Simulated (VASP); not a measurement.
# Rb3Tl (Fm-3m) in VASP: further runs

Rb3Tl is run at these levels: LDA, PBEsol+D3(BJ), BLYP+D3(BJ); tasks: single point, relaxation of cell and atoms.

All numbers are computed with VASP 6.6.1; they aren't measurements. Logs are shortened: lines on timing, memory, paths and dates and some standing lists are left out, and cuts for length are marked.

## 1. The cell of the first run

Symmetry: Fm-3m, No. 225, cubic system. The conventional cell has a = 9.203 Å, b = 9.203 Å, c = 9.203 Å, α = 90.00°, β = 90.00°, γ = 90.00°. Rb (site symmetry -43m) has 10 Rb at 3.98 to 4.60 Å and 4 Tl at 3.98 Å within 5.2 Å. Rb (site symmetry m-3m) has 8 Rb at 3.98 Å and 6 Tl at 4.60 Å within 5.2 Å. Tl (site symmetry m-3m) has 14 Rb at 3.98 to 4.60 Å within 5.2 Å.

## 2. Single point, LDA

Contents of INCAR:

```
SYSTEM = Rb3Tl
PREC = Accurate
ENCUT = 500
EDIFF = 1E-6
ISMEAR = 1
SIGMA = 0.1
LREAL = .False.
LASPH = .True.
NELM = 120
ALGO = Normal
ISIF = 2
LWAVE = .False.
LCHARG = .True.
GGA = CA
LELF = .True.
LVHAR = .True.
NBANDS = 28
GGA_COMPAT = .False.
```

Contents of KPOINTS:

```
Automatic mesh
0
Gamma
  5 5 5
  0 0 0
```

Contents of POSCAR:

```
Rb3Tl
1.0
    0.0000000000      4.6013387186      4.6013387186
    4.6013387186      0.0000000000      4.6013387186
    4.6013387186      4.6013387186      0.0000000000
Rb Tl
3 1
Direct
    0.2500000000      0.2500000000      0.2500000000
    0.7500000000      0.7500000000      0.7500000000
    0.5000000000      0.5000000000      0.5000000000
    0.0000000000      0.0000000000      0.0000000000
```

Potentials or basis: VASP PAW LDA potentials, release 64 (Rb_sv, Tl_d).

The run is started by

```bash
$ cat potpaw_LDA.64/Rb_sv/POTCAR potpaw_LDA.64/Tl_d/POTCAR > POTCAR
$ mpirun -np 1 vasp_std > vasp.out
```

OUTCAR:

```text
SYSTEM = Rb3Tl
   PREC = Accurate
   ENCUT = 500
   EDIFF = 1E-6
   ISMEAR = 1
   LREAL = .False.
   LASPH = .True.
   NELM = 120
   ISIF = 2
   GGA = CA

 ion  position               nearest neighbor table
   1  0.250  0.250  0.250-   4 3.98   4 3.98   4 3.98   3 3.98   3 3.98   3 3.98   4 3.98   3 3.98
                             2 4.60   2 4.60   2 4.60   2 4.60   2 4.60   2 4.60
   2  0.750  0.750  0.750-   3 3.98   3 3.98   3 3.98   4 3.98   4 3.98   4 3.98   4 3.98   3 3.98
                             1 4.60   1 4.60   1 4.60   1 4.60   1 4.60   1 4.60
   3  0.500  0.500  0.500-   1 3.98   1 3.98   1 3.98   2 3.98   2 3.98   2 3.98   2 3.98   1 3.98
                             4 4.60   4 4.60   4 4.60   4 4.60   4 4.60   4 4.60
   4  0.000  0.000  0.000-   2 3.98   2 3.98   2 3.98   1 3.98   1 3.98   1 3.98   2 3.98   1 3.98
                             3 4.60   3 4.60   3 4.60   3 4.60   3 4.60   3 4.60

  LATTYP: Found a face centered cubic cell.
 ALAT       =     9.2026774372

  Lattice vectors:

 A1 = (   0.0000000000,   4.6013387186,   4.6013387186)
 A2 = (   4.6013387186,   0.0000000000,   4.6013387186)
 A3 = (   4.6013387186,   4.6013387186,   0.0000000000)

Analysis of symmetry for initial positions (statically):
=====================================================================
 Subroutine PRICEL returns:
 Original cell was already a primitive cell.

 Routine SETGRP: Setting up the symmetry group for a
 face centered cubic supercell.

 Subroutine GETGRP returns: Found 48 space group operations
 (whereof 48 operations were pure point group operations)
 out of a pool of 48 trial point group operations.

The static configuration has the point symmetry O_h .

Analysis of symmetry for dynamics (positions and initial velocities):
=====================================================================
 Subroutine PRICEL returns:
 Original cell was already a primitive cell.

 Routine SETGRP: Setting up the symmetry group for a
 face centered cubic supercell.

 Subroutine GETGRP returns: Found 48 space group operations
 (whereof 48 operations were pure point group operations)
 out of a pool of 48 trial point group operations.

The dynamic configuration has the point symmetry O_h .

 Subroutine INISYM returns: Found 48 space group operations
 (whereof 48 operations are pure point group operations),
 and found     1 'primitive' translations

----------------------------------------------------------------------------------------

                                     Primitive cell

  volume of cell :     194.8420

  direct lattice vectors                    reciprocal lattice vectors
     0.000000000  4.601338719  4.601338719    -0.108664028  0.108664028  0.108664028
     4.601338719  0.000000000  4.601338719     0.108664028 -0.108664028  0.108664028
     4.601338719  4.601338719  0.000000000     0.108664028  0.108664028 -0.108664028

  length of vectors
     6.507275621  6.507275621  6.507275621     0.188211618  0.188211618  0.188211618

  position of ions in fractional coordinates (direct lattice)
     0.250000000  0.250000000  0.250000000
     0.750000000  0.750000000  0.750000000
     0.500000000  0.500000000  0.500000000
     0.000000000  0.000000000  0.000000000

  ion indices of the primitive-cell ions
   primitive index   ion index
                 1           1
                 2           2
                 3           3
                 4           4

----------------------------------------------------------------------------------------

 KPOINTS: Automatic mesh

Automatic generation of k-mesh.
 Grid dimensions read from file:
 generate k-points for:    5    5    5

 Generating k-lattice:

  Cartesian coordinates                     Fractional coordinates (reciprocal lattice)
    -0.021732806  0.021732806  0.021732806     0.200000000  0.000000000  0.000000000
     0.021732806 -0.021732806  0.021732806     0.000000000  0.200000000  0.000000000
     0.021732806  0.021732806 -0.021732806     0.000000000  0.000000000  0.200000000

  Length of vectors
     0.037642324  0.037642324  0.037642324

  Shift w.r.t. Gamma in fractional coordinates (k-lattice)
     0.000000000  0.000000000  0.000000000

 Subroutine IBZKPT returns following result:
 ===========================================

 Found     10 irreducible k-points:

 Following reciprocal coordinates:
            Coordinates               Weight
  0.000000  0.000000  0.000000      1.000000
  0.200000  0.000000  0.000000      8.000000
  0.400000  0.000000  0.000000      8.000000
  0.200000  0.200000  0.000000      6.000000
  0.400000  0.200000  0.000000     24.000000
 -0.400000  0.200000  0.000000     24.000000
 -0.200000  0.200000  0.000000     12.000000
  0.400000  0.400000  0.000000      6.000000
 -0.400000  0.400000  0.000000     12.000000
 -0.400000  0.400000  0.200000     24.000000
   k-points           NKPTS =     10   k-points in BZ     NKDIM =     10   number of bands    NBANDS=     28
   number of dos      NEDOS =    301   number of ions     NIONS =      4
   total plane-waves  NPLWV = 110592
   dimension x,y,z NGX =    48 NGY =   48 NGZ =   48
   dimension x,y,z NGXF=    96 NGYF=   96 NGZF=   96
   ions per type =               3   1
   NGX,Y,Z   is equivalent  to a cutoff of  12.26, 12.26, 12.26 a.u.
   NGXF,Y,Z  is equivalent  to a cutoff of  24.53, 24.53, 24.53 a.u.
 SYSTEM =  Rb3Tl
   PREC   = accura    normal or accurate (medium, high low for compatibility)
   ISTART =      0    job   : 0-new  1-cont  2-samecut
   ICHARG =      2    charge: 1-file 2-atom 10-const
   ISPIN  =      1    spin polarized calculation?
   LNONCOLLINEAR =      F non collinear calculations
   LSORBIT =      F    spin-orbit coupling
   LASPH  =      T    aspherical Exc in radial PAW
   ENCUT  =  500.0 eV  36.75 Ry    6.06 a.u.  11.86 11.86 11.86*2*pi/ulx,y,z
   NELM   =    120;   NELMIN=  2; NELMDL= -5     # of ELM steps
   EDIFF  = 0.1E-05   stopping-criterion for ELM
   LREAL  =      F    real-space projection
   EDIFFG = 0.1E-04   stopping-criterion for IOM
   NSW    =      0    number of steps for IOM
   IBRION =     -1    ionic relax: 0-MD 1-quasi-New 2-CG
   NFREE  =      0    steps in history (QN), initial steepest desc. (CG)
   ISIF   =      2    stress and relaxation
   ISYM   =      2    0-nonsym 1-usesym 2-fastsym
   POTIM  = 0.5000    time-step for ionic-motion
   TEBEG  =    0.0;   TEEND  =   0.0 temperature during run
   PSTRESS=    0.0 pullay stress
   NELECT =      40.0000    total number of electrons
   NUPDOWN=      -1.0000    fix difference up-down
   EMIN   =  10.00;   EMAX   =-10.00  energy-range for DOS
   EFERMI =   0.00;   METHOD = LEGACY
   ISMEAR =     1;   SIGMA  =   0.10  broadening in eV -4-tet -1-fermi 0-gaus
   EFERMI_NEDOS =   21; number of points for ismear=-14 and -15
   IALGO  =     38    algorithm
   IMIX   =      4    mixing-type and parameters
     AMIX     =   0.40;   BMIX     =  1.00
     AMIX_MAG =   1.60;   BMIX_MAG =  1.00
  volume/ion in A,a.u.               =      48.71       328.71
  Fermi-wavevector in a.u.,A,eV,Ry     =   0.965756  1.825014 12.689938  0.932684
  Thomas-Fermi vector in A             =   2.095499
   LORBIT       =      0    0 simple, 1 ext, 2 COOP (PROOUT), +10 PAW based schemes
   GGA     = CA    functional components
   LHFCALC =     F    Hartree Fock is set to
   AEXX    =    0.0000 exact exchange contribution
   IVDW    =     0    specifies the selected vdW correction
   LEPSILON=     F    determine dielectric tensor
   LRPA    =     F    only Hartree local field effects (RPA)
 non-spin polarized calculation
 Methfessel and Paxton  Order N= 1 SIGMA  =   0.10
  energy-cutoff  :      500.00
  volume of cell :      194.84
 maximum number of plane-waves:      4962
   NGX = 23   NGY = 23   NGZ = 23

 number of electron      39.9999995 magnetization

 Free energy of the ion-electron system (eV)
  ---------------------------------------------------
  ext. energy  EPLUGINS =         0.00000000
  ---------------------------------------------------
  free energy    TOTEN  =        -5.91674372 eV

  energy without entropy =       -5.91368242  energy(sigma->0) =       -5.91572329

 E-fermi :   1.6059     XC(G=0):  -7.6415

 val. band max:        1.5652314989   @ k =  -0.4000   0.4000   0.2000
 cond. band min:       1.6175273169   @ k =  -0.2000   0.2000   0.0000
 fundamental gap:      0.0522958180
 Fermi energy:         1.6059231818

 k-point     1 :       0.0000    0.0000    0.0000
  band No.  band energies     occupation
      1     -27.1447      2.00000
      2     -26.6126      2.00000
      3     -26.6004      2.00000
      4     -11.3642      2.00000
      5     -11.3642      2.00000
      6     -11.3642      2.00000
[... 20 lines left out ...]
     27       4.2004      0.00000
     28       6.1160      0.00000

 k-point     2 :       0.2000    0.0000    0.0000
  band No.  band energies     occupation
      1     -27.1439      2.00000
      2     -26.6120      2.00000
      3     -26.6018      2.00000
      4     -11.3741      2.00000
      5     -11.3741      2.00000
      6     -11.3715      2.00000
[... 20 lines left out ...]
     27       4.2069      0.00000
     28       5.2177      0.00000

 k-point     3 :       0.4000    0.0000    0.0000
  band No.  band energies     occupation
      1     -27.1427      2.00000
      2     -26.6097      2.00000
      3     -26.6056      2.00000
      4     -11.3891      2.00000
      5     -11.3891      2.00000
      6     -11.3764      2.00000
[... 20 lines left out ...]
     27       4.2559      0.00000
     28       5.1022      0.00000

 k-point     4 :       0.2000    0.2000    0.0000
  band No.  band energies     occupation
      1     -27.1437      2.00000
      2     -26.6120      2.00000
      3     -26.6022      2.00000
      4     -11.3865      2.00000
      5     -11.3865      2.00000
      6     -11.3559      2.00000
[... 144 lines left out ...]
     27       4.6780      0.00000
     28       5.4206      0.00000

 k-point     9 :      -0.4000    0.4000    0.0000
  band No.  band energies     occupation
      1     -27.1417      2.00000
      2     -26.6097      2.00000
      3     -26.6065      2.00000
      4     -11.4170      2.00000
      5     -11.4157      2.00000
      6     -11.3463      2.00000
[... 20 lines left out ...]
     27       4.8274      0.00000
     28       5.0550      0.00000

 k-point    10 :      -0.4000    0.4000    0.2000
  band No.  band energies     occupation
      1     -27.1419      2.00000
      2     -26.6092      2.00000
      3     -26.6068      2.00000
      4     -11.4211      2.00000
      5     -11.3897      2.00000
      6     -11.3655      2.00000
[... 20 lines left out ...]
     27       4.6799      0.00000
     28       5.0661      0.00000

------------------------ aborting loop because EDIFF is reached ----------------------------------------

  FORCE on cell =-STRESS in cart. coord.  units (eV):
  Direction    XX          YY          ZZ          XY          YZ          ZX
  --------------------------------------------------------------------------------------
  -------------------------------------------------------------------------------------
  Total        0.0327566      0.0327566      0.0327566      0.0000000      0.0000000      0.0000000
  in kB        0.2693565      0.2693565      0.2693565      0.0000000      0.0000000      0.0000000
  external PRESSURE =       0.2693565 kB  Pullay stress =       0.0000000 kB

 VOLUME and BASIS-vectors are now :
 -----------------------------------------------------------------------------
  energy-cutoff  :      500.00
  volume of cell :      194.84
      direct lattice vectors                 reciprocal lattice vectors
     0.000000000  4.601338719  4.601338719    -0.108664028  0.108664028  0.108664028
     4.601338719  0.000000000  4.601338719     0.108664028 -0.108664028  0.108664028
     4.601338719  4.601338719  0.000000000     0.108664028  0.108664028 -0.108664028

 POSITION                                       TOTAL-FORCE (eV/Angst)
 -----------------------------------------------------------------------------------
      2.30067      2.30067      2.30067         0.000000      0.000000      0.000000
      6.90201      6.90201      6.90201        -0.000000     -0.000000     -0.000000
      4.60134      4.60134      4.60134         0.000000      0.000000     -0.000000
      0.00000      0.00000      0.00000         0.000000      0.000000     -0.000000
 -----------------------------------------------------------------------------------
    total drift:                               -0.000000     -0.000000     -0.000000

  FREE ENERGIE OF THE ION-ELECTRON SYSTEM (eV)
  ---------------------------------------------------
  free  energy   TOTEN  =        -5.9167437207 eV

  energy  without entropy=       -5.9136824229  energy(sigma->0) =       -5.91572329
```

It took 27 s on 1 thread of Intel Xeon 6975P-C (Granite Rapids), shared host; peak memory 0.26 GiB.

What came out:

| Item | Value |
| --- | --- |
| Free energy | -5.9167 eV |
| Pressure | 0.0 GPa |
| Band gap on the k mesh | zero (bands 20 and 21 overlap by 0.30 eV) |

Caveat: spin-orbit coupling is left out, which moves the levels of the heavy elements.

## 3. Single point, PBEsol+D3(BJ)

This run uses another cell than the first one, of 48.55 Å³/atom.

Contents of INCAR:

```
SYSTEM = Rb3Tl
PREC = Accurate ; ENCUT = 500
EDIFF = 1E-6 ; ISMEAR = 1
SIGMA = 0.1 ; LREAL = .False.
LASPH = .True. ; NELM = 120
ALGO = Normal ; ISIF = 2
LWAVE = .False. ; LCHARG = .False.
GGA = PS ; IVDW = 12
NBANDS = 28 ; GGA_COMPAT = .False.
```

KPOINTS is that of step 2.

Contents of POSCAR:

```
Rb3Tl
1.0
    0.0000000000      4.5962771374      4.5962771374
    4.5962771374      0.0000000000      4.5962771374
    4.5962771374      4.5962771374      0.0000000000
Rb Tl
3 1
Direct
    0.2500000000      0.2500000000      0.2500000000
    0.7500000000      0.7500000000      0.7500000000
    0.5000000000      0.5000000000      0.5000000000
    0.0000000000      0.0000000000      0.0000000000
```

Potentials or basis: VASP PAW PBE potentials, release 64 (Rb_sv, Tl_d).

The run is started by

```bash
$ cat potpaw_PBE.64/Rb_sv/POTCAR potpaw_PBE.64/Tl_d/POTCAR > POTCAR
$ mpirun -np 1 vasp_std > vasp.out
```

Run time: 28 s. Hardware: 1 thread of Intel Xeon 6975P-C (Granite Rapids), shared host; peak memory 0.33 GiB.

It converged, with:

| Property | Result |
| --- | --- |
| Free energy | -6.2244 eV |
| Pressure | 0.0 GPa |
| Band gap on the k mesh | zero (bands 20 and 21 overlap by 0.30 eV) |
| Dispersion energy per atom | -0.225 eV |

Levels at points of the mesh, in eV from the Fermi level:
```tsv
k point	band 16	band 17	band 18	band 19	band 20	band 21	band 22	band 23
(0.00, 0.00, 0.00)	-11.37	-11.37	-6.25	-0.24	0.15	0.15	0.15	1.55
```

Caveat: the PAW data sets were made with another functional, which shifts forces and pressure a little; spin-orbit coupling is left out, which moves the levels of the heavy elements.

## 4. Single point, BLYP+D3(BJ)

This run uses another cell than the first one, of 52.01 Å³/atom.

Contents of INCAR:

```
  PREC = Accurate
  ENCUT = 500
  EDIFF = 1E-6
  ISMEAR = 1
  SIGMA = 0.1
  LREAL = False
  LASPH = True
  NELM = 120
  ALGO = Normal
  ISIF = 2
  LWAVE = False
  LCHARG = True
  GGA = B5
  ALDAX = 1.0
  AGGAX = 1.0
  AGGAC = 1.0
  ALDAC = 0.0
  IVDW = 12
  VDW_S6 = 1.0
  VDW_S8 = 2.6996
  VDW_A1 = 0.4298
  VDW_A2 = 4.2359
  LELF = True
  LVHAR = True
  NBANDS = 28
  GGA_COMPAT = False
```

Contents of KPOINTS:

```
Automatic mesh
0
Gamma
  5 5 5
```

Contents of POSCAR:

```
Rb3Tl
1.0
    0.0000000000      4.7029109138      4.7029109138
    4.7029109138      0.0000000000      4.7029109138
    4.7029109138      4.7029109138      0.0000000000
Rb Tl
3 1
Direct
    0.2500000000      0.2500000000      0.2500000000
    0.7500000000      0.7500000000      0.7500000000
    0.5000000000      0.5000000000      0.5000000000
    0.0000000000      0.0000000000      0.0000000000
```

The run is started by

```bash
$ cat potpaw_PBE.64/Rb_sv/POTCAR potpaw_PBE.64/Tl_d/POTCAR > POTCAR
$ mpirun -np 1 vasp_std > vasp.out
```

Wall time 54 s (1 thread of Intel Xeon 6975P-C (Granite Rapids), shared host); peak memory 0.35 GiB.

The run converged. Its results:

```
Free energy                : -5.1748 eV
Pressure                   : 0.0 GPa
Band gap on the k mesh     : zero (bands 20 and 21 overlap by 0.27 eV)
Dispersion energy per atom : -0.447 eV
```

Levels at points of the mesh, in eV from the Fermi level:
| k point | band 16 | band 17 | band 18 | band 19 | band 20 | band 21 | band 22 | band 23 |
| --- | --- | --- | --- | --- | --- | --- | --- | --- |
| (0.00, 0.00, 0.00) | -11.39 | -11.39 | -6.26 | -0.37 | 0.14 | 0.14 | 0.14 | 1.61 |

Caveat: the PAW data sets were made with another functional, which shifts forces and pressure a little; spin-orbit coupling is left out, which moves the levels of the heavy elements.

## 5. Relaxation of cell and atoms, LDA

This run uses another cell than the first one, of 59.27 Å³/atom.

Contents of INCAR:

```
PREC = Accurate
ENCUT = 500
EDIFF = 1E-7
ISMEAR = 1
SIGMA = 0.1
LREAL = False
LASPH = True
NELM = 120
ALGO = Normal
ISIF = 3
LWAVE = False
LCHARG = False
IBRION = 2
NSW = 80
EDIFFG = -0.01
GGA_COMPAT = False
NELMIN = 4
```

KPOINTS is that of step 4.

Contents of POSCAR:

```
Rb3Tl
1.0
    0.0000000000      4.9123180000      4.9123180000
    4.9123180000      0.0000000000      4.9123180000
    4.9123180000      4.9123180000      0.0000000000
Rb Tl
3 1
Direct
    0.2500000000      0.2500000000      0.2500000000
    0.7500000000      0.7500000000      0.7500000000
    0.5000000000      0.5000000000      0.5000000000
    0.0000000000      0.0000000000      0.0000000000
```

Potentials or basis: VASP PAW LDA potentials, release 64 (Rb_sv, Tl_d).

The run is started by

```bash
$ cat potpaw_LDA.64/Rb_sv/POTCAR potpaw_LDA.64/Tl_d/POTCAR > POTCAR
$ mpirun -np 1 vasp_std > vasp.out
```

It took 2.4 min on 1 thread of Intel Xeon 6975P-C (Granite Rapids), shared host; peak memory 0.33 GiB.

It converged, with:

* Free energy: -5.9203 eV
* Relaxed volume: 49.04 Å³/atom
* Relaxed cell: a = 6.522 Å, b = 6.522 Å, c = 6.522 Å, α = 60.00°, β = 60.00°, γ = 60.00°
* Space group after relaxing (to 0.1 Å): Fm-3m (No. 225)
* Energy gained by relaxing: 31.8 meV/atom
* Ionic steps: 5
* Pressure after relaxing: 0.0 GPa
* Band gap on the k mesh: zero (bands 20 and 21 overlap by 0.30 eV)

The path:
| step | energy change (eV) | largest force (eV/Å) | pressure (GPa) | volume (Å³) |
| --- | --- | --- | --- | --- |
| 1 | 0.0000 | 0.0000 | -0.86 | 237.08 |
| 2 | -0.0530 | 0.0000 | -0.71 | 226.34 |
| 3 | -0.1176 | 0.0000 | -0.29 | 206.18 |
| 4 | -0.0504 | 0.0000 | 1.00 | 169.52 |
| 5 | -0.1271 | 0.0000 | -0.01 | 196.18 |

Final structure:
```
CELL_PARAMETERS angstrom
0.00000 4.61184 4.61184
4.61184 0.00000 4.61184
4.61184 4.61184 0.00000
ATOMIC_POSITIONS crystal
Rb 0.25000 0.25000 0.25000
Rb 0.75000 0.75000 0.75000
Rb 0.50000 0.50000 0.50000
Tl 0.00000 0.00000 0.00000
```

Levels at points of the mesh, in eV from the Fermi level:
```tsv
k point	band 17	band 18	band 19	band 20	band 21	band 22
(0.00, 0.00, 0.00)	-11.40	-6.27	-0.33	0.15	0.15	0.15
```

Caveat: the volume moved by over 15 % at a fixed basis, so the end points are rough; spin-orbit coupling is left out, which moves the levels of the heavy elements.

[end of part 1 of 2]
